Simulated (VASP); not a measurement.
# Li2Ga (Cmcm) in VASP: notebook, part 2 of 2

VASP 6.6.1. Earlier steps stand in the parts before.

**4. Single point, PBEsol (15.85 Å³/atom)**

This run uses another cell than the first one, of 15.85 Å³/atom.

Contents of INCAR:

```
SYSTEM = Li2Ga
PREC = Accurate ; ENCUT = 520
EDIFF = 1E-7 ; ISMEAR = 0
SIGMA = 0.1 ; LREAL = .False.
LASPH = .True. ; NELM = 100
ALGO = Fast ; ISIF = 2
LWAVE = .False. ; LCHARG = .False.
GGA = PS ; NBANDS = 28
```

Contents of KPOINTS:

```
regular mesh
0
Gamma
  10 10 8
  0 0 0
```

Contents of POSCAR:

```
Li2Ga
1.0
    2.2765961836     -4.7969008952      0.0000000000
    2.2765961836      4.7969008952      0.0000000000
    0.0000000000      0.0000000000      4.3537420808
Li Ga
4 2
Direct
    0.5854677181      0.4145322819      0.7500000000
    0.4145322819      0.5854677181      0.2500000000
    0.2397877420      0.7602122580      0.7500000000
    0.7602122580      0.2397877420      0.2500000000
    0.9239994065      0.0760005935      0.7500000000
    0.0760005935      0.9239994065      0.2500000000
```

Potentials or basis: VASP PAW PBE potentials, release 64 (Li_sv, Ga_d).

Started as:

```console
cat potpaw_PBE.64/Li_sv/POTCAR potpaw_PBE.64/Ga_d/POTCAR > POTCAR
mpirun -np 1 vasp_std > vasp.out
```

OUTCAR:

```text
SYSTEM = Li2Ga
   PREC = Accurate
   ENCUT = 520
   EDIFF = 1E-7
   ISMEAR = 0
   LREAL = .False.
   LASPH = .True.
   NELM = 100
   ISIF = 2
   GGA = PS

 ion  position               nearest neighbor table
   1  0.585  0.415  0.750-   5 2.75   5 2.75
   2  0.415  0.585  0.250-   6 2.75   6 2.75
   3  0.240  0.760  0.750-   6 2.68   6 2.68
   4  0.760  0.240  0.250-   5 2.68   5 2.68
   5  0.924  0.076  0.750-   6 2.62   6 2.62   4 2.68   4 2.68   1 2.75   1 2.75
   6  0.076  0.924  0.250-   5 2.62   5 2.62   3 2.68   3 2.68   2 2.75   2 2.75

  LATTYP: Found a base centered orthorhombic cell.
 ALAT       =     4.5531923672
 B/A-ratio  =     2.1070495197
 C/A-ratio  =     0.9561955063

  Lattice vectors:

 A1 = (   2.2765961836,  -4.7969008952,   0.0000000000)
 A2 = (   2.2765961836,   4.7969008952,   0.0000000000)
 A3 = (   0.0000000000,   0.0000000000,   4.3537420808)

Analysis of symmetry for initial positions (statically):
=====================================================================
 Subroutine PRICEL returns:
 Original cell was already a primitive cell.

 Routine SETGRP: Setting up the symmetry group for a
 base centered orthorhombic supercell.

 Subroutine GETGRP returns: Found  8 space group operations
 (whereof  4 operations were pure point group operations)
 out of a pool of  8 trial point group operations.

The static configuration has the point symmetry C_2h.
 The point group associated with its full space group is D_2h.

Analysis of symmetry for dynamics (positions and initial velocities):
=====================================================================
 Subroutine PRICEL returns:
 Original cell was already a primitive cell.

 Routine SETGRP: Setting up the symmetry group for a
 base centered orthorhombic supercell.

 Subroutine GETGRP returns: Found  8 space group operations
[... 127 lines left out ...]
   ISMEAR =     0;   SIGMA  =   0.10  broadening in eV -4-tet -1-fermi 0-gaus
   EFERMI_NEDOS =   21; number of points for ismear=-14 and -15
   IALGO  =     68    algorithm
   IMIX   =      4    mixing-type and parameters
     AMIX     =   0.40;   BMIX     =  1.00
     AMIX_MAG =   1.60;   BMIX_MAG =  1.00
  volume/ion in A,a.u.               =      15.85       106.95
  Fermi-wavevector in a.u.,A,eV,Ry     =   1.205840  2.278706 19.783540  1.454049
  Thomas-Fermi vector in A             =   2.341524
   LORBIT       =      0    0 simple, 1 ext, 2 COOP (PROOUT), +10 PAW based schemes
   GGA     = PS    functional components
   LHFCALC =     F    Hartree Fock is set to
   AEXX    =    0.0000 exact exchange contribution
   IVDW    =     0    specifies the selected vdW correction
   LEPSILON=     F    determine dielectric tensor
   LRPA    =     F    only Hartree local field effects (RPA)
 non-spin polarized calculation
 RMM-DIIS sequential band-by-band and
 Gauss-broadening in eV      SIGMA  =   0.10
  energy-cutoff  :      520.00
  volume of cell :       95.09
 maximum number of plane-waves:      2586
   NGX = 19   NGY = 19   NGZ = 17

 number of electron      38.0000049 magnetization

 Free energy of the ion-electron system (eV)
  ---------------------------------------------------
  ext. energy  EPLUGINS =         0.00000000
  ---------------------------------------------------
  free energy    TOTEN  =       -16.38326885 eV

  energy without entropy =      -16.37395212  energy(sigma->0) =      -16.37861049

 E-fermi :   2.8847     XC(G=0):  -9.1649

 val. band max:        2.8799696069   @ k =   0.4000   0.3000   0.0000
 cond. band min:       2.9129158737   @ k =   0.1000   0.1000   0.5000
 fundamental gap:      0.0329462668
 Fermi energy:         2.8846825732

 k-point     1 :       0.0000    0.0000    0.0000
  band No.  band energies     occupation
      1     -42.6685      2.00000
      2     -42.6439      2.00000
      3     -42.4211      2.00000
      4     -42.4135      2.00000
      5     -11.6085      2.00000
      6     -11.5541      2.00000
[... 733 lines left out ...]
     27       9.6401      0.00000
     28      11.7256      0.00000

 [... further k-points ...]
[... 5 lines left out ...]
  --------------------------------------------------------------------------------------
  -------------------------------------------------------------------------------------
  Total       -1.0933796     -1.0777554     -1.0929104      0.0000000      0.0000000      0.0000000
  in kB      -18.4222264    -18.1589764    -18.4143201      0.0000000      0.0000000      0.0000000
  external PRESSURE =     -18.3318409 kB  Pullay stress =       0.0000000 kB

 VOLUME and BASIS-vectors are now :
 -----------------------------------------------------------------------------
  energy-cutoff  :      520.00
  volume of cell :       95.09
      direct lattice vectors                 reciprocal lattice vectors
     2.276596184 -4.796900895  0.000000000     0.219626126 -0.104233965  0.000000000
     2.276596184  4.796900895  0.000000000     0.219626126  0.104233965  0.000000000
     0.000000000  0.000000000  4.353742081     0.000000000  0.000000000  0.229687469

 POSITION                                       TOTAL-FORCE (eV/Angst)
 -----------------------------------------------------------------------------------
      2.27660     -0.81996      3.26531         0.000000      0.000591     -0.000000
      2.27660      0.81996      1.08844         0.000000     -0.000591      0.000000
      2.27660      2.49642      3.26531         0.000000     -0.002442     -0.000000
      2.27660     -2.49642      1.08844         0.000000      0.002442     -0.000000
      2.27660     -4.06777      3.26531         0.000000      0.004185     -0.000000
      2.27660      4.06777      1.08844         0.000000     -0.004185      0.000000
 -----------------------------------------------------------------------------------
    total drift:                               -0.000000     -0.000000      0.000000

  FREE ENERGIE OF THE ION-ELECTRON SYSTEM (eV)
  ---------------------------------------------------
  free  energy   TOTEN  =       -16.3832688524 eV

  energy  without entropy=      -16.3739521250  energy(sigma->0) =      -16.37861049
```

Wall time 9.4 min (1 thread of AMD EPYC 9R45 (Zen 5), shared host); peak memory 0.42 GiB.

What came out:

```yaml
Free_energy: -16.3833 eV
Largest_force: 0.004 eV/Å
Band_gap_on_the_k_mesh: zero (bands 19 and 20 overlap by 3.06 eV)
```

Forces on the atoms (eV/Å):
```
Li   0.000  0.001  0.000
Li   0.000 -0.001  0.000
Li   0.000 -0.002  0.000
Li   0.000  0.002  0.000
Ga   0.000  0.004  0.000
Ga   0.000 -0.004  0.000
```

Levels at points of the mesh, in eV from the Fermi level:
| k point | band 15 | band 16 | band 17 | band 18 | band 19 | band 20 | band 21 | band 22 | band 23 | band 24 |
| --- | --- | --- | --- | --- | --- | --- | --- | --- | --- | --- |
| (0.00, 0.00, 0.00) | -8.15 | -2.96 | -1.23 | -0.93 | -0.37 | 1.06 | 1.78 | 2.58 | 3.04 | 5.34 |
| (0.50, 0.00, 0.00) | -7.64 | -3.99 | -2.54 | -1.23 | -0.04 | 1.56 | 2.26 | 2.44 | 3.89 | 4.81 |
| (0.50, 0.50, 0.00) | -7.77 | -4.93 | -1.45 | -0.29 | 1.42 | 1.55 | 1.74 | 2.62 | 4.56 | 5.25 |
| (0.00, 0.00, 0.50) | -6.38 | -6.38 | -0.48 | -0.48 | 1.33 | 1.33 | 1.52 | 1.52 | 3.30 | 3.30 |
| (0.50, 0.00, 0.50) | -5.80 | -5.80 | -2.00 | -2.00 | -1.24 | -1.24 | 2.06 | 2.06 | 6.23 | 6.23 |
| (0.50, 0.50, 0.50) | -6.05 | -6.05 | -2.59 | -2.59 | 0.58 | 0.58 | 2.99 | 2.99 | 6.85 | 6.85 |

Caveat: the cutoff is under 1.25 times the usual one of these potentials, so pressure, stress and relaxed cells hold a basis-set (Pulay) error; the PAW data sets were made with another functional, which shifts forces and pressure a little.

**5. Overview**

| cell | further INCAR settings | gap on the mesh (eV) |
| --- | --- | --- |
| a = 5.190, b = 5.190, c = 4.292 Å, angles 90.0, 90.0, 129.1°, 6 atoms, atomic positions A | ALGO = Fast; EDIFF = 1e-06; NBANDS = 28 | none |
| a = 5.250, b = 5.250, c = 4.324 Å, angles 90.0, 90.0, 129.2°, 6 atoms, atomic positions B | ALGO = Fast; EDIFF = 1e-07; NBANDS = 28 | none |
| a = 5.310, b = 5.310, c = 4.354 Å, angles 90.0, 90.0, 129.2°, 6 atoms, atomic positions C | ALGO = Fast; EDIFF = 1e-07; NBANDS = 28 | none |

Alike in all rows: task single point; level PBEsol; potentials or basis VASP PAW PBE potentials, release 64 (Li_sv, Ga_d); no spin polarisation; k mesh 10 × 10 × 8; cutoff (eV) 520; smearing gaussian 0.1 eV.

Caveats: the cutoff is under 1.25 times the usual one of these potentials, so pressure, stress and relaxed cells hold a basis-set (Pulay) error; the PAW data sets were made with another functional, which shifts forces and pressure a little.

Absolute energies hang on the potentials; compare differences alone.

The gap in the log of VASP goes by the Fermi energy; the results here count the filled bands.